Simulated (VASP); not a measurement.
Input of a VASP 6.6.1 run:

Contents of INCAR:

```
SYSTEM = AlCd3
ALGO = Normal
EDIFF = 1E-7
ENCUT = 520
GGA = PE
ISIF = 2
ISMEAR = -1
LASPH = .TRUE.
LCHARG = .TRUE.
LELF = .TRUE.
LREAL = .FALSE.
LVHAR = .TRUE.
LWAVE = .FALSE.
NBANDS = 49
NELM = 80
PREC = Accurate
SIGMA = 0.05
```

KPOINTS

```
k-points
0
G
  7 6 4
  0 0 0
```

File POSCAR:

```
AlCd3
1.0
    0.0000000000      4.3875720000      0.0000000000
    2.1937860000      2.1937860000     -4.4652180000
   -6.5813580000      2.1937860000     -4.4652180000
Al Cd
2 6
Direct
    0.0102043300      0.3795623500      0.4143449700
    0.9985422400      0.0172053800      0.0122364300
    0.7485422400      0.1422053800      0.3872364300
    0.7485422400      0.6422053800      0.8872364300
    0.2485422400      0.3922053800      0.1372364300
    0.2485422400      0.8922053800      0.6372364300
    0.4985422400      0.7672053800      0.2622364300
    0.4985422400      0.2672053800      0.7622364300
```

Potentials or basis: VASP PAW PBE potentials, release 64 (Al, Cd).

Launch:

```bash
$ cat potpaw_PBE.64/Al/POTCAR potpaw_PBE.64/Cd/POTCAR > POTCAR
$ mpirun -np 1 vasp_std > vasp.out
```

(1) Estimate the pressure.

(2) What does it give for the largest force?

## Answers

(1) 8.1 GPa.

(2) 7.457 eV/Å.

Caveat: forces of over 1 eV/Å show positions far from the minimum, so gaps and moduli don't describe the material at rest.

Run time: the PBE single point behind this (8 atoms in its input) took 6.3 min of wall time on one MPI rank of AMD EPYC 9R45 (Zen 5). The host was shared with other jobs, which can slow a run.
